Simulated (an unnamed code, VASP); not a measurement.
# Cross-check of MgTe between VASP and the unnamed code

One calculation is typed for both programs; each brings its own data sets and cutoff. How far apart do they land? The cell is taken from a series of VASP runs on this material, whose earlier steps may have relaxed, scaled or displaced it; both programs get it as it stands.

Method: plane waves, with VASP 6.6.1 beside it; zone-centre phonons at LDA, in the unnamed code.

## Step 1: Set-up

The structure is cubic, space group Fm-3m (No. 225). The conventional cell has a = 5.945 Å, b = 5.945 Å, c = 5.945 Å, α = 90.00°, β = 90.00°, γ = 90.00°. Nearest to Mg lie 6 Te at 2.97 Å. Nearest to Te lie 6 Mg at 2.97 Å. Farther neighbours and most contacts between anions are not listed.

## Step 2: VASP: zone-centre phonons, LDA

Second derivatives magnify differences that forces hide, and they need a tight electronic threshold.

Lines of VASP's logs that name or quote its potential files are left out.

Input file INCAR:

```
SYSTEM = MgTe
PREC = Accurate
ENCUT = 400
EDIFF = 1E-08
NELM = 100
ISMEAR = 0
SIGMA = 0.02
LREAL = .FALSE.
ALGO = Normal
GGA = CA
NBANDS = 10
LORBIT = 11
LWAVE = .FALSE.
LCHARG = .FALSE.
KPAR = 4
IBRION = 8
LEPSILON = .TRUE.
```

Input file POSCAR:

```
MgTe
1.0
    0.0000000000      2.9723950000      2.9723950000
    2.9723950000      0.0000000000      2.9723950000
    2.9723950000      2.9723950000      0.0000000000
Mg Te
1 1
Direct
    0.0000000000      0.0000000000      0.0000000000
    0.5000000000      0.5000000000      0.5000000000
```

Input file KPOINTS:

```
Automatic mesh
0
Gamma
12 12 12
0 0 0
```

PAW data sets: Mg and Te (LDA family, release 64).

Command:

```
$ mpirun -np 4 vasp_std
```

Numbers of over 12 decimals in the logs are rounded to 6 here.

The program printed:

```text
[banner, memory and clock lines left out]
running    4 mpi-ranks, on    1 nodes
 distrk:  each k-point on    1 cores,    4 groups
 distr:  one band on    1 cores,    1 groups

 POSCAR found type information on POSCAR MgTe
 POSCAR found :  2 types and       2 ions
 LDA part: xc-table for (Slater(with rela. corr.)+CA(PZ))
 , standard interpolation
 POSCAR, INCAR and KPOINTS ok, starting setup
 FFT: planning ... GRIDC
 FFT: planning ... GRID_SOFT
 FFT: planning ... GRID
 WAVECAR not read
 entering main loop
       N       E                     dE             d eps       ncg     rms          rms(c)
DAV:   1     0.168337829574E+02    0.16834E+02   -0.26924E+03  1448   0.491E+02
DAV:   2    -0.653263695753E+01   -0.23366E+02   -0.22376E+02  1830   0.786E+01
DAV:   3    -0.754302580671E+01   -0.10104E+01   -0.10090E+01  1772   0.186E+01
DAV:   4    -0.755330817888E+01   -0.10282E-01   -0.10282E-01  1814   0.227E+00
DAV:   5    -0.755347354079E+01   -0.16536E-03   -0.16536E-03  1764   0.249E-01    0.330E+00
DAV:   6    -0.735853545806E+01    0.19494E+00   -0.29677E-01  1526   0.201E+00    0.216E+00
DAV:   7    -0.731305715395E+01    0.45478E-01   -0.18518E-01  1636   0.163E+00    0.816E-01
DAV:   8    -0.731071913282E+01    0.23380E-02   -0.83617E-03  1596   0.489E-01    0.233E-01
DAV:   9    -0.731064722830E+01    0.71905E-04   -0.43132E-04  1750   0.119E-01    0.651E-02
DAV:  10    -0.731064179953E+01    0.54288E-05   -0.25740E-05  1618   0.257E-02    0.308E-02
DAV:  11    -0.731064080508E+01    0.99445E-06   -0.62131E-06  1666   0.112E-02    0.153E-02
DAV:  12    -0.731064070080E+01    0.10428E-06   -0.24161E-07  1648   0.275E-03    0.676E-03
DAV:  13    -0.731064067859E+01    0.22213E-07   -0.79376E-08  1634   0.118E-03    0.354E-04
DAV:  14    -0.731064067886E+01   -0.26353E-09   -0.14842E-09   876   0.267E-04
   1 F= -.73106407E+01 E0= -.73106407E+01  d E =-.372968E-23
 Linear response reoptimize wavefunctions to high precision
DAV:   1    -0.731064067873E+01    0.12267E-09   -0.42804E-10   980   0.124E-04
DAV:   2    -0.731064067874E+01   -0.75602E-11   -0.44821E-11   850   0.532E-05
 Linear response G [H, r] |phi>, progress :
  Direction:   1
       N       E                     dE             d eps       ncg     rms
RMM:   1    -0.481208028231E+02   -0.48121E+02    0.55732E+01  3528   0.418E+01
RMM:   2    -0.400489660567E+02    0.80718E+01   -0.37002E+00  2444   0.988E+00
RMM:   3    -0.400534062668E+02   -0.44402E-02   -0.80086E-02  2391   0.173E+00
RMM:   4    -0.400543326469E+02   -0.92638E-03   -0.17566E-03  2470   0.271E-01
RMM:   5    -0.400543862559E+02   -0.53609E-04   -0.89623E-05  2525   0.544E-02
RMM:   6    -0.400543863621E+02   -0.10621E-06   -0.12637E-06  2548   0.106E-02
RMM:   7    -0.400543869614E+02   -0.59925E-06   -0.38699E-05  2568   0.244E-03
RMM:   8    -0.400543878541E+02   -0.89274E-06   -0.46082E-05  2577   0.678E-04
RMM:   9    -0.400543869580E+02    0.89618E-06    0.61825E-05  2366   0.353E-04
RMM:  10    -0.400543866395E+02    0.31841E-06    0.11613E-04  1830   0.279E-04
RMM:  11    -0.400543864803E+02    0.15925E-06    0.10909E-05  1486   0.273E-04
RMM:  12    -0.400543865814E+02   -0.10111E-06   -0.54085E-06  1309   0.272E-04
RMM:  13    -0.400543865738E+02    0.75579E-08   -0.19717E-05  1157   0.270E-04
 Linear response G [H, r] |phi>, progress :
  Direction:   2
       N       E                     dE             d eps       ncg     rms
RMM:   1    -0.475335812605E+02   -0.47534E+02    0.25698E+01  3504   0.401E+01
RMM:   2    -0.412414071837E+02    0.62922E+01   -0.33033E+00  2425   0.966E+00
RMM:   3    -0.412804228062E+02   -0.39016E-01   -0.78357E-02  2391   0.179E+00
RMM:   4    -0.412812987447E+02   -0.87594E-03   -0.20897E-03  2482   0.267E-01
RMM:   5    -0.412813255241E+02   -0.26779E-04   -0.79173E-05  2502   0.561E-02
RMM:   6    -0.412813268096E+02   -0.12855E-05    0.14303E-06  2574   0.103E-02
RMM:   7    -0.412813266576E+02    0.15200E-06    0.60217E-05  2560   0.246E-03
RMM:   8    -0.412813268208E+02   -0.16318E-06    0.73852E-05  2611   0.707E-04
RMM:   9    -0.412813267059E+02    0.11486E-06   -0.47383E-05  2436   0.383E-04
RMM:  10    -0.412813266905E+02    0.15406E-07   -0.14553E-05  1791   0.316E-04
RMM:  11    -0.412813267873E+02   -0.96817E-07   -0.17853E-05  1490   0.311E-04
RMM:  12    -0.412813268262E+02   -0.38886E-07   -0.19910E-05  1308   0.308E-04
RMM:  13    -0.412813267676E+02    0.58636E-07   -0.96891E-07  1147   0.306E-04
 Linear response G [H, r] |phi>, progress :
  Direction:   3
       N       E                     dE             d eps       ncg     rms
RMM:   1    -0.304970032215E+02   -0.30497E+02    0.21558E+02  3245   0.404E+01
RMM:   2    -0.278925812786E+02    0.26044E+01   -0.28156E+00  2420   0.879E+00
RMM:   3    -0.278955920063E+02   -0.30107E-02   -0.66460E-02  2362   0.144E+00
RMM:   4    -0.278956677030E+02   -0.75697E-04   -0.14988E-03  2433   0.230E-01
RMM:   5    -0.278956852809E+02   -0.17578E-04   -0.59379E-05  2474   0.446E-02
[...]
RMM:   7    -0.278956860052E+02   -0.40195E-07    0.65663E-07  2436   0.220E-03
RMM:   8    -0.278956860105E+02   -0.52150E-08    0.24545E-06  2391   0.701E-04
RMM:   9    -0.278956859901E+02    0.20348E-07   -0.16371E-05  2210   0.390E-04
RMM:  10    -0.278956861203E+02   -0.13021E-06   -0.82411E-06  1727   0.326E-04
[...]
RMM:   4    -0.124035060551E+01   -0.26219E-01   -0.51338E-02  5298   0.978E-01    0.172E-01
RMM:   5    -0.125709711434E+01   -0.16747E-01   -0.12972E-03  5413   0.212E-01    0.554E-02
RMM:   6    -0.125699130509E+01    0.10581E-03   -0.24728E-05  5576   0.304E-02    0.329E-02
RMM:   7    -0.125767798753E+01   -0.68668E-03   -0.10803E-05  5585   0.162E-02    0.630E-03
RMM:   8    -0.125769712344E+01   -0.19136E-04   -0.16127E-07  5741   0.288E-03    0.175E-03
RMM:   9    -0.125771709048E+01   -0.19967E-04    0.32916E-07  5773   0.716E-04    0.192E-04
RMM:  10    -0.125771131252E+01    0.57780E-05    0.10270E-06  5477   0.128E-04    0.835E-05
RMM:  11    -0.125771080120E+01    0.51132E-06    0.15099E-07  3472   0.438E-05    0.122E-05
RMM:  12    -0.125771068424E+01    0.11697E-06    0.19454E-07  2283   0.415E-05    0.382E-06
 change of polarisation eV/A/(eV/A) component  1 :     2.330     1.029     0.304
 dielectric tensor                  component  1 :     9.027     3.546     1.046
 Linear response to external field, progress :
  Direction:   2
       N       E                     dE             d eps       ncg     rms          rms(c)
RMM:   1    -0.127929723689E+01   -0.12793E+01   -0.49551E+00  7165   0.314E+00
RMM:   2    -0.130186010955E+01   -0.22563E-01   -0.21120E-02  5351   0.631E-01    0.223E+00
RMM:   3    -0.121413542591E+01    0.87725E-01   -0.59670E-02  5129   0.102E+00    0.113E+00
RMM:   4    -0.124035708733E+01   -0.26222E-01   -0.51382E-02  5298   0.979E-01    0.172E-01
RMM:   5    -0.125708705510E+01   -0.16730E-01   -0.12990E-03  5415   0.212E-01    0.551E-02
RMM:   6    -0.125698411882E+01    0.10294E-03   -0.25235E-05  5573   0.306E-02    0.323E-02
RMM:   7    -0.125767700253E+01   -0.69288E-03   -0.10320E-05  5595   0.159E-02    0.612E-03
RMM:   8    -0.125769672885E+01   -0.19726E-04   -0.21513E-07  5739   0.284E-03    0.163E-03
RMM:   9    -0.125771713515E+01   -0.20406E-04    0.46416E-08  5794   0.714E-04    0.193E-04
RMM:  10    -0.125771149744E+01    0.56377E-05   -0.95058E-08  5478   0.128E-04    0.781E-05
RMM:  11    -0.125771101169E+01    0.48576E-06   -0.14256E-07  3472   0.435E-05    0.124E-05
RMM:  12    -0.125771090164E+01    0.11005E-06   -0.20920E-07  2311   0.411E-05    0.391E-06
 change of polarisation eV/A/(eV/A) component  2 :     0.965     2.330     0.099
 dielectric tensor                  component  2 :     3.323     9.027     0.342
 Linear response to external field, progress :
  Direction:   3
       N       E                     dE             d eps       ncg     rms          rms(c)
RMM:   1    -0.127928782898E+01   -0.12793E+01   -0.49550E+00  7165   0.314E+00
RMM:   2    -0.130185973137E+01   -0.22572E-01   -0.21154E-02  5353   0.631E-01    0.223E+00
RMM:   3    -0.121413460380E+01    0.87725E-01   -0.59656E-02  5129   0.102E+00    0.113E+00
RMM:   4    -0.124035656216E+01   -0.26222E-01   -0.51372E-02  5297   0.979E-01    0.172E-01
RMM:   5    -0.125708717011E+01   -0.16731E-01   -0.12986E-03  5417   0.212E-01    0.551E-02
RMM:   6    -0.125698404443E+01    0.10313E-03   -0.25218E-05  5565   0.306E-02    0.324E-02
RMM:   7    -0.125767695492E+01   -0.69291E-03   -0.10338E-05  5596   0.159E-02    0.611E-03
RMM:   8    -0.125769663331E+01   -0.19678E-04   -0.28290E-07  5739   0.284E-03    0.163E-03
RMM:   9    -0.125771703959E+01   -0.20406E-04   -0.28181E-07  5794   0.713E-04    0.193E-04
RMM:  10    -0.125771140617E+01    0.56334E-05   -0.90422E-07  5485   0.128E-04    0.782E-05
RMM:  11    -0.125771091396E+01    0.49222E-06   -0.99608E-08  3474   0.434E-05    0.124E-05
RMM:  12    -0.125771080374E+01    0.11021E-06   -0.24344E-07  2295   0.411E-05    0.394E-06
 change of polarisation eV/A/(eV/A) component  3 :     0.229     0.811     2.330
 dielectric tensor                  component  3 :     0.791     2.795     9.027
 Linear response DOF=           2
 Linear response progress:
  Degree of freedom:   1/  2
       N       E                     dE             d eps       ncg     rms          rms(c)
RMM:   1    -0.212839205279E-02   -0.21284E-02   -0.69528E-04  6338   0.304E-01
RMM:   2    -0.202830587940E-02    0.10009E-03   -0.83883E-05  5155   0.575E-02    0.427E-02
RMM:   3    -0.201290227335E-02    0.15404E-04   -0.10258E-05  5257   0.162E-02    0.244E-02
RMM:   4    -0.201559786944E-02   -0.26956E-05   -0.79384E-06  5131   0.137E-02    0.340E-03
RMM:   5    -0.200907546031E-02    0.65224E-05   -0.28630E-07  5392   0.320E-03    0.700E-04
RMM:   6    -0.200732944152E-02    0.17460E-05   -0.66197E-09  5436   0.592E-04    0.321E-04
RMM:   7    -0.200681224783E-02    0.51719E-06   -0.19409E-09  5529   0.224E-04    0.450E-05
RMM:   8    -0.200686829082E-02   -0.56043E-07   -0.50483E-11  5670   0.315E-05    0.183E-05
RMM:   9    -0.200687998255E-02   -0.11692E-07   -0.28111E-11  5776   0.960E-06    0.308E-06
RMM:  10    -0.200688108009E-02   -0.10975E-08   -0.15348E-11  4765   0.378E-06    0.975E-07
 first order change of Fermi-energy  -0.26710E-04
 force on displaced ion       1 direction 1 :  -1.364   0.000   0.000
 Born effective charge ion    1 direction 1 :   2.736   0.000   0.000
 Linear response progress:
  Degree of freedom:   2/  2
       N       E                     dE             d eps       ncg     rms          rms(c)
RMM:   1    -0.477596862966E-01   -0.47760E-01    0.72443E-02  6919   0.106E+00
RMM:   2    -0.486643425773E-01   -0.90466E-03   -0.10910E-03  5283   0.217E-01    0.686E-02
RMM:   3    -0.489031118608E-01   -0.23877E-03   -0.10233E-04  5271   0.512E-02    0.405E-02
RMM:   4    -0.492967829027E-01   -0.39367E-03   -0.50692E-05  5221   0.336E-02    0.705E-03
RMM:   5    -0.493145557386E-01   -0.17773E-04   -0.78572E-07  5409   0.572E-03    0.567E-03
RMM:   6    -0.493181437352E-01   -0.35880E-05   -0.17835E-07  5220   0.225E-03    0.616E-04
RMM:   7    -0.493234245634E-01   -0.52808E-05   -0.10150E-08  5681   0.590E-04    0.208E-04
RMM:   8    -0.493231357303E-01    0.28883E-06   -0.10745E-10  5358   0.156E-04    0.738E-05
RMM:   9    -0.493228896054E-01    0.24612E-06   -0.17221E-09  5825   0.458E-05    0.305E-05
RMM:  10    -0.493229100362E-01   -0.20431E-07   -0.45729E-09  5928   0.180E-05    0.110E-05
RMM:  11    -0.493229097079E-01    0.32823E-09    0.42017E-09  5432   0.111E-05    0.460E-06
 first order change of Fermi-energy   0.92820E-03
 force on displaced ion       2 direction 1 :  -1.361   0.000   0.000
 Born effective charge ion    2 direction 1 :  -2.741   0.000   0.000
 Born effective charges drift removed
 Linear response finished
```

From OUTCAR (step 2):

```text
ion  position               nearest neighbor table
   1  0.000  0.000  0.000-   2 2.97   2 2.97   2 2.97   2 2.97   2 2.97   2 2.97
   2  0.500  0.500  0.500-   1 2.97   1 2.97   1 2.97   1 2.97   1 2.97   1 2.97

  LATTYP: Found a face centered cubic cell.
 ALAT       =     5.9447900000

 Subroutine GETGRP returns: Found 48 space group operations
 (whereof 48 operations were pure point group operations)

The static configuration has the point symmetry O_h .

 Found     72 irreducible k-points:

   k-points           NKPTS =     72   k-points in BZ     NKDIM =     72   number of bands    NBANDS=     10

   dimension x,y,z NGX =    28 NGY =   28 NGZ =   28
   dimension x,y,z NGXF=    56 NGYF=   56 NGZF=   56

   ENCUT  =  400.0 eV  29.40 Ry    5.42 a.u.   6.86  6.86  6.86*2*pi/ulx,y,z

   NELECT =       8.0000    total number of electrons

 k-points in reciprocal lattice and weights: Automatic mesh
   0.00000000  0.00000000  0.00000000       0.001
   0.08333333  0.00000000  0.00000000       0.005
   0.16666667  0.00000000  0.00000000       0.005
   0.25000000  0.00000000  0.00000000       0.005
   0.33333333  0.00000000  0.00000000       0.005
   0.41666667  0.00000000  0.00000000       0.005
   0.50000000  0.00000000  0.00000000       0.002
   0.08333333  0.08333333  0.00000000       0.003
   0.16666667  0.08333333  0.00000000       0.014
[...]
-0.33333333  0.50000000  0.16666667       0.007
  -0.25000000  0.50000000  0.25000000       0.003

 average (electrostatic) potential at core
       1 -37.4900       2 -89.6700

  Total       -0.8374731     -0.8374731     -0.8374731      0.0000000      0.0000000      0.0000000
  in kB      -25.5465289    -25.5465289    -25.5465289      0.0000000      0.0000000      0.0000000
  external PRESSURE =     -25.5465289 kB  Pullay stress =       0.0000000 kB

  energy-cutoff  :      400.00
  volume of cell :       52.52
      direct lattice vectors                 reciprocal lattice vectors
     0.000000000  2.972395000  2.972395000    -0.168214521  0.168214521  0.168214521
     2.972395000  0.000000000  2.972395000     0.168214521 -0.168214521  0.168214521
     2.972395000  2.972395000  0.000000000     0.168214521  0.168214521 -0.168214521

 POSITION                                       TOTAL-FORCE (eV/Angst)
 -----------------------------------------------------------------------------------
      0.00000      0.00000      0.00000        -0.000000     -0.000000     -0.000000
      2.97240      2.97240      2.97240         0.000000      0.000000      0.000000
 -----------------------------------------------------------------------------------
    total drift:                                0.000000      0.000000      0.000000

 MACROSCOPIC STATIC DIELECTRIC TENSOR (including local field effects in DFT)
 ------------------------------------------------------
           9.026896     0.000000    -0.000000
           0.000000     9.026896    -0.000000
           0.000000     0.000000     9.026896
 ------------------------------------------------------

 PIEZOELECTRIC TENSOR (including local field effects)  for field in x, y, z        (C/m^2)
          XX          YY          ZZ          XY          YZ          ZX
  --------------------------------------------------------------------------------
  x     0.00000     0.00000     0.00000     0.00000     0.00000     0.00000
  y     0.00000     0.00000     0.00000     0.00000     0.00000     0.00000
  z     0.00000     0.00000     0.00000     0.00000     0.00000     0.00000

 BORN EFFECTIVE CHARGES (including local field effects) (in |e|, cummulative output)
 ---------------------------------------------------------------------------------
 ion    1
    1     2.73843    -0.00000     0.00000
    2    -0.00000     2.73843     0.00000
    3     0.00000     0.00000     2.73843
 ion    2
    1    -2.73843     0.00000    -0.00000
    2     0.00000    -2.73843    -0.00000
    3    -0.00000    -0.00000    -2.73843

 Eigenvectors and eigenvalues of the dynamical matrix
 ----------------------------------------------------

   1 f  =    4.039910 THz    25.383504 2PiTHz  134.756898 cm-1    16.707718 meV
             X         Y         Z           dx          dy          dz
      0.000000  0.000000  0.000000     0.000000    0.916650    0.000000
      2.972395  2.972395  2.972395     0.000000   -0.399691    0.000000

   2 f  =    4.039910 THz    25.383504 2PiTHz  134.756898 cm-1    16.707718 meV
             X         Y         Z           dx          dy          dz
      0.000000  0.000000  0.000000     0.916650    0.000000    0.000000
      2.972395  2.972395  2.972395    -0.399691    0.000000    0.000000

   3 f  =    4.039910 THz    25.383504 2PiTHz  134.756898 cm-1    16.707718 meV
             X         Y         Z           dx          dy          dz
      0.000000  0.000000  0.000000     0.000000    0.000000    0.916650
      2.972395  2.972395  2.972395     0.000000    0.000000   -0.399691

   4 f/i=    0.001370 THz     0.008607 2PiTHz    0.045693 cm-1     0.005665 meV
             X         Y         Z           dx          dy          dz
      0.000000  0.000000  0.000000    -0.399691    0.000000    0.000000
      2.972395  2.972395  2.972395    -0.916650    0.000000    0.000000

   5 f/i=    0.001370 THz     0.008607 2PiTHz    0.045693 cm-1     0.005665 meV
             X         Y         Z           dx          dy          dz
      0.000000  0.000000  0.000000     0.000000    0.000000   -0.399691
      2.972395  2.972395  2.972395     0.000000    0.000000   -0.916650

   6 f/i=    0.001370 THz     0.008607 2PiTHz    0.045693 cm-1     0.005665 meV
             X         Y         Z           dx          dy          dz
      0.000000  0.000000  0.000000     0.000000   -0.399691    0.000000
      2.972395  2.972395  2.972395     0.000000   -0.916650    0.000000

 MACROSCOPIC STATIC DIELECTRIC TENSOR IONIC CONTRIBUTION
 ------------------------------------------------------
          18.961678     0.000000     0.000000
           0.000000    18.961678     0.000000
           0.000000     0.000000    18.961678
 ------------------------------------------------------

 ELASTIC MODULI CONTR FROM IONIC RELAXATION (kBar)
 Direction    XX          YY          ZZ          XY          YZ          ZX
 --------------------------------------------------------------------------------
 XX           0.0000      0.0000      0.0000      0.0000      0.0000      0.0000
 YY           0.0000      0.0000      0.0000      0.0000      0.0000      0.0000
 ZZ           0.0000      0.0000      0.0000      0.0000      0.0000      0.0000
 XY           0.0000      0.0000      0.0000      0.0000      0.0000      0.0000
 YZ           0.0000      0.0000      0.0000      0.0000      0.0000      0.0000
 ZX           0.0000      0.0000      0.0000      0.0000      0.0000      0.0000
 --------------------------------------------------------------------------------

 PIEZOELECTRIC TENSOR IONIC CONTR  for field in x, y, z        (C/m^2)
          XX          YY          ZZ          XY          YZ          ZX
  --------------------------------------------------------------------------------
  x     0.00000     0.00000     0.00000     0.00000     0.00000     0.00000
  y     0.00000     0.00000     0.00000     0.00000     0.00000     0.00000
  z     0.00000     0.00000     0.00000     0.00000     0.00000     0.00000
```

Energies printed during the response cycles are not total energies of the cell. The dielectric response converges more slowly with the mesh than energies do, so tensor and charges may still move on a finer one.

[end of part 1 of 2]

[Lines on the potential files, build, host, timing and source positions are cut from VASP's logs without a mark.]

[Logs are printed without paths, hosts, clocks, repeated set-up lines and the standing remarks that a program may print on its own settings, such as how far it seeks lower states.]

[Hosts, paths, dates, database ids (printed as entryN), source tags and the programs' standing remarks are cut or masked in the printed files.]
